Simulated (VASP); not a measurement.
# BaZn (Pm-3m) in VASP: single point with PBEsol

Aim: the single point of BaZn with PBEsol.

All numbers are computed with VASP 6.6.1; they aren't measurements. Logs are shortened: lines on timing, memory, paths and dates and some standing lists are left out, and cuts for length are marked.

**1. The cell of the first run**

It takes space group Pm-3m (No. 221, cubic). The conventional cell has a = 4.079 Å, b = 4.079 Å, c = 4.079 Å, α = 90.00°, β = 90.00°, γ = 90.00°. Within 4.6 Å of Ba (site symmetry m-3m) lie 8 Zn at 3.53 Å and 6 Ba at 4.08 Å. Within 4.6 Å of Zn (site symmetry m-3m) lie 8 Ba at 3.53 Å and 6 Zn at 4.08 Å.

**2. Single point, PBEsol**

INCAR reads:

```
SYSTEM = BaZn
PREC = Accurate ; ENCUT = 520
EDIFF = 1E-7 ; ISMEAR = 1
SIGMA = 0.15 ; LREAL = .False.
LASPH = .True. ; NELM = 80
ALGO = Normal ; ISIF = 2
LWAVE = .False. ; LCHARG = .False.
GGA = PS ; NBANDS = 18
```

KPOINTS reads:

```
Automatic mesh
0
Gamma
  6 6 6
  0 0 0
```

POSCAR reads:

```
BaZn
1.0
    4.0785130000      0.0000000000      0.0000000000
    0.0000000000      4.0785130000      0.0000000000
    0.0000000000      0.0000000000      4.0785130000
Ba Zn
1 1
Direct
    0.0000000000      0.0000000000      0.0000000000
    0.5000000000      0.5000000000      0.5000000000
```

Potentials or basis: VASP PAW PBE potentials, release 64 (Ba_sv, Zn).

The run is started by

```console
$ cat potpaw_PBE.64/Ba_sv/POTCAR potpaw_PBE.64/Zn/POTCAR > POTCAR
$ mpirun -np 1 vasp_std > vasp.out
```

OUTCAR:

```text
SYSTEM = BaZn
   PREC = Accurate
   ENCUT = 520
   EDIFF = 1E-7
   ISMEAR = 1
   LREAL = .False.
   LASPH = .True.
   NELM = 80
   ISIF = 2
   GGA = PS

 ion  position               nearest neighbor table
   1  0.000  0.000  0.000-   2 3.53   2 3.53   2 3.53   2 3.53   2 3.53   2 3.53   2 3.53   2 3.53

   2  0.500  0.500  0.500-   1 3.53   1 3.53   1 3.53   1 3.53   1 3.53   1 3.53   1 3.53   1 3.53

  LATTYP: Found a simple cubic cell.
 ALAT       =     4.0785130000

  Lattice vectors:

 A1 = (   4.0785130000,   0.0000000000,   0.0000000000)
 A2 = (   0.0000000000,   4.0785130000,   0.0000000000)
 A3 = (   0.0000000000,   0.0000000000,   4.0785130000)

Analysis of symmetry for initial positions (statically):
=====================================================================
 Subroutine PRICEL returns:
 Original cell was already a primitive cell.

 Routine SETGRP: Setting up the symmetry group for a
 simple cubic supercell.

 Subroutine GETGRP returns: Found 48 space group operations
 (whereof 48 operations were pure point group operations)
 out of a pool of 48 trial point group operations.

The static configuration has the point symmetry O_h .

Analysis of symmetry for dynamics (positions and initial velocities):
=====================================================================
 Subroutine PRICEL returns:
 Original cell was already a primitive cell.

 Routine SETGRP: Setting up the symmetry group for a
 simple cubic supercell.

 Subroutine GETGRP returns: Found 48 space group operations
 (whereof 48 operations were pure point group operations)
 out of a pool of 48 trial point group operations.

The dynamic configuration has the point symmetry O_h .

 Subroutine INISYM returns: Found 48 space group operations
 (whereof 48 operations are pure point group operations),
 and found     1 'primitive' translations

----------------------------------------------------------------------------------------

                                     Primitive cell

  volume of cell :      67.8431

  direct lattice vectors                    reciprocal lattice vectors
     4.078513000  0.000000000  0.000000000     0.245187400  0.000000000  0.000000000
     0.000000000  4.078513000  0.000000000     0.000000000  0.245187400  0.000000000
     0.000000000  0.000000000  4.078513000     0.000000000  0.000000000  0.245187400

  length of vectors
     4.078513000  4.078513000  4.078513000     0.245187400  0.245187400  0.245187400

  position of ions in fractional coordinates (direct lattice)
     0.000000000  0.000000000  0.000000000
     0.500000000  0.500000000  0.500000000

  ion indices of the primitive-cell ions
   primitive index   ion index
                 1           1
                 2           2

----------------------------------------------------------------------------------------

 KPOINTS: Automatic mesh

Automatic generation of k-mesh.
 Grid dimensions read from file:
 generate k-points for:    6    6    6

 Generating k-lattice:

  Cartesian coordinates                     Fractional coordinates (reciprocal lattice)
     0.040864567  0.000000000  0.000000000     0.166666667  0.000000000  0.000000000
     0.000000000  0.040864567  0.000000000     0.000000000  0.166666667  0.000000000
     0.000000000  0.000000000  0.040864567     0.000000000  0.000000000  0.166666667

  Length of vectors
     0.040864567  0.040864567  0.040864567

  Shift w.r.t. Gamma in fractional coordinates (k-lattice)
     0.000000000  0.000000000  0.000000000

 Subroutine IBZKPT returns following result:
 ===========================================

 Found     20 irreducible k-points:

 Following reciprocal coordinates:
            Coordinates               Weight
  0.000000  0.000000  0.000000      1.000000
  0.166667  0.000000  0.000000      6.000000
  0.333333  0.000000  0.000000      6.000000
  0.500000  0.000000  0.000000      3.000000
  0.166667  0.166667  0.000000     12.000000
  0.333333  0.166667  0.000000     24.000000
[... 12 lines left out ...]
  0.500000  0.500000  0.333333      6.000000
  0.500000  0.500000  0.500000      1.000000
   k-points           NKPTS =     20   k-points in BZ     NKDIM =     20   number of bands    NBANDS=     18
   number of dos      NEDOS =    301   number of ions     NIONS =      2
   total plane-waves  NPLWV =  27000
   dimension x,y,z NGX =    30 NGY =   30 NGZ =   30
   dimension x,y,z NGXF=    60 NGYF=   60 NGZF=   60
   ions per type =               1   1
   NGX,Y,Z   is equivalent  to a cutoff of  12.23, 12.23, 12.23 a.u.
   NGXF,Y,Z  is equivalent  to a cutoff of  24.46, 24.46, 24.46 a.u.
 SYSTEM =  BaZn
   PREC   = accura    normal or accurate (medium, high low for compatibility)
   ISTART =      0    job   : 0-new  1-cont  2-samecut
   ICHARG =      2    charge: 1-file 2-atom 10-const
   ISPIN  =      1    spin polarized calculation?
   LNONCOLLINEAR =      F non collinear calculations
   LSORBIT =      F    spin-orbit coupling
   LASPH  =      T    aspherical Exc in radial PAW
   ENCUT  =  520.0 eV  38.22 Ry    6.18 a.u.   7.58  7.58  7.58*2*pi/ulx,y,z
   NELM   =     80;   NELMIN=  2; NELMDL= -5     # of ELM steps
   EDIFF  = 0.1E-06   stopping-criterion for ELM
   LREAL  =      F    real-space projection
   EDIFFG = 0.1E-05   stopping-criterion for IOM
   NSW    =      0    number of steps for IOM
   IBRION =     -1    ionic relax: 0-MD 1-quasi-New 2-CG
   NFREE  =      0    steps in history (QN), initial steepest desc. (CG)
   ISIF   =      2    stress and relaxation
   ISYM   =      2    0-nonsym 1-usesym 2-fastsym
   POTIM  = 0.5000    time-step for ionic-motion
   TEBEG  =    0.0;   TEEND  =   0.0 temperature during run
   PSTRESS=    0.0 pullay stress
   NELECT =      22.0000    total number of electrons
   NUPDOWN=      -1.0000    fix difference up-down
   EMIN   =  10.00;   EMAX   =-10.00  energy-range for DOS
   EFERMI =   0.00;   METHOD = LEGACY
   ISMEAR =     1;   SIGMA  =   0.15  broadening in eV -4-tet -1-fermi 0-gaus
   EFERMI_NEDOS =   21; number of points for ismear=-14 and -15
   IALGO  =     38    algorithm
   IMIX   =      4    mixing-type and parameters
     AMIX     =   0.40;   BMIX     =  1.00
     AMIX_MAG =   1.60;   BMIX_MAG =  1.00
  volume/ion in A,a.u.               =      33.92       228.91
  Fermi-wavevector in a.u.,A,eV,Ry     =   1.124727  2.125426 17.211524  1.265011
  Thomas-Fermi vector in A             =   2.261401
   LORBIT       =      0    0 simple, 1 ext, 2 COOP (PROOUT), +10 PAW based schemes
   GGA     = PS    functional components
   LHFCALC =     F    Hartree Fock is set to
   AEXX    =    0.0000 exact exchange contribution
   IVDW    =     0    specifies the selected vdW correction
   LEPSILON=     F    determine dielectric tensor
   LRPA    =     F    only Hartree local field effects (RPA)
 non-spin polarized calculation
 Methfessel and Paxton  Order N= 1 SIGMA  =   0.15
  energy-cutoff  :      520.00
  volume of cell :       67.84
 maximum number of plane-waves:      1856
   NGX = 15   NGY = 15   NGZ = 15

 number of electron      21.9999997 magnetization

 Free energy of the ion-electron system (eV)
  ---------------------------------------------------
  ext. energy  EPLUGINS =         0.00000000
  ---------------------------------------------------
  free energy    TOTEN  =        -3.97594895 eV

  energy without entropy =       -3.97360998  energy(sigma->0) =       -3.97516929

 E-fermi :   2.0438     XC(G=0):  -9.0129

 val. band max:        1.7656708266   @ k =   0.3333   0.3333   0.1667
 cond. band min:       2.0718576867   @ k =   0.5000   0.5000   0.1667
 fundamental gap:      0.3061868601
 Fermi energy:         2.0437802390

 k-point     1 :       0.0000    0.0000    0.0000
  band No.  band energies     occupation
      1     -26.2300      2.00000
      2     -11.1871      2.00000
      3     -11.1871      2.00000
      4     -11.1871      2.00000
      5      -4.9642      2.00000
      6      -4.9642      2.00000
[... 10 lines left out ...]
     17       6.9937      0.00000
     18       6.9937      0.00000

 k-point     2 :       0.1667    0.0000    0.0000
  band No.  band energies     occupation
      1     -26.2189      2.00000
      2     -11.3628      2.00000
      3     -11.1727      2.00000
      4     -11.1727      2.00000
      5      -4.9596      2.00000
      6      -4.9414      2.00000
[... 10 lines left out ...]
     17       7.9794      0.00000
     18       7.9794      0.00000

 k-point     3 :       0.3333    0.0000    0.0000
  band No.  band energies     occupation
      1     -26.1964      2.00000
      2     -11.6865      2.00000
      3     -11.1436      2.00000
      4     -11.1436      2.00000
      5      -4.9506      2.00000
      6      -4.8976      2.00000
[... 10 lines left out ...]
     17       8.6112      0.00000
     18       9.3539      0.00000

 k-point     4 :       0.5000    0.0000    0.0000
  band No.  band energies     occupation
      1     -26.1851      2.00000
      2     -11.8368      2.00000
      3     -11.1289      2.00000
      4     -11.1289      2.00000
      5      -4.9461      2.00000
      6      -4.8954      2.00000
[... 291 lines left out ...]
      4     -11.5033      2.00000
      5      -4.9288      2.00000
      6      -4.9118      2.00000
[... 10 lines left out ...]
     17       8.9216      0.00000
     18      10.9904      0.00000

 k-point    19 :       0.5000    0.5000    0.3333
  band No.  band energies     occupation
      1     -26.1111      2.00000
      2     -11.6415      2.00000
      3     -11.6415      2.00000
      4     -11.4888      2.00000
      5      -4.9101      2.00000
      6      -4.9066      2.00000
[... 10 lines left out ...]
     17       8.7313      0.00000
     18       9.8698      0.00000

 k-point    20 :       0.5000    0.5000    0.5000
  band No.  band energies     occupation
      1     -26.1006      2.00000
      2     -11.6194      2.00000
      3     -11.6194      2.00000
      4     -11.6194      2.00000
      5      -4.8974      2.00000
      6      -4.8974      2.00000
[... 10 lines left out ...]
     17       8.7815      0.00000
     18       8.7815      0.00000

------------------------ aborting loop because EDIFF is reached ----------------------------------------

  FORCE on cell =-STRESS in cart. coord.  units (eV):
  Direction    XX          YY          ZZ          XY          YZ          ZX
  --------------------------------------------------------------------------------------
  -------------------------------------------------------------------------------------
  Total       -0.3755569     -0.3755569     -0.3755569      0.0000000      0.0000000     -0.0000000
  in kB       -8.8691238     -8.8691238     -8.8691238      0.0000000      0.0000000     -0.0000000
  external PRESSURE =      -8.8691238 kB  Pullay stress =       0.0000000 kB

 VOLUME and BASIS-vectors are now :
 -----------------------------------------------------------------------------
  energy-cutoff  :      520.00
  volume of cell :       67.84
      direct lattice vectors                 reciprocal lattice vectors
     4.078513000  0.000000000  0.000000000     0.245187400  0.000000000  0.000000000
     0.000000000  4.078513000  0.000000000     0.000000000  0.245187400  0.000000000
     0.000000000  0.000000000  4.078513000     0.000000000  0.000000000  0.245187400

 POSITION                                       TOTAL-FORCE (eV/Angst)
 -----------------------------------------------------------------------------------
      0.00000      0.00000      0.00000         0.000000      0.000000      0.000000
      2.03926      2.03926      2.03926         0.000000      0.000000      0.000000
 -----------------------------------------------------------------------------------
    total drift:                                0.000000      0.000000      0.000000

  FREE ENERGIE OF THE ION-ELECTRON SYSTEM (eV)
  ---------------------------------------------------
  free  energy   TOTEN  =        -3.9759489464 eV

  energy  without entropy=       -3.9736099847  energy(sigma->0) =       -3.97516929
```

Wall time 31 s (1 thread of AMD EPYC 7R43 (Zen 3), shared host); peak memory 0.14 GiB.

Results:

* Free energy: -3.9759 eV
* Pressure: -0.9 GPa
* Band gap on the k mesh: zero (bands 11 and 12 overlap by 2.01 eV)

Caveat: the PAW data sets were made with another functional, which shifts forces and pressure a little; spin-orbit coupling is left out, which moves the levels of the heavy elements.
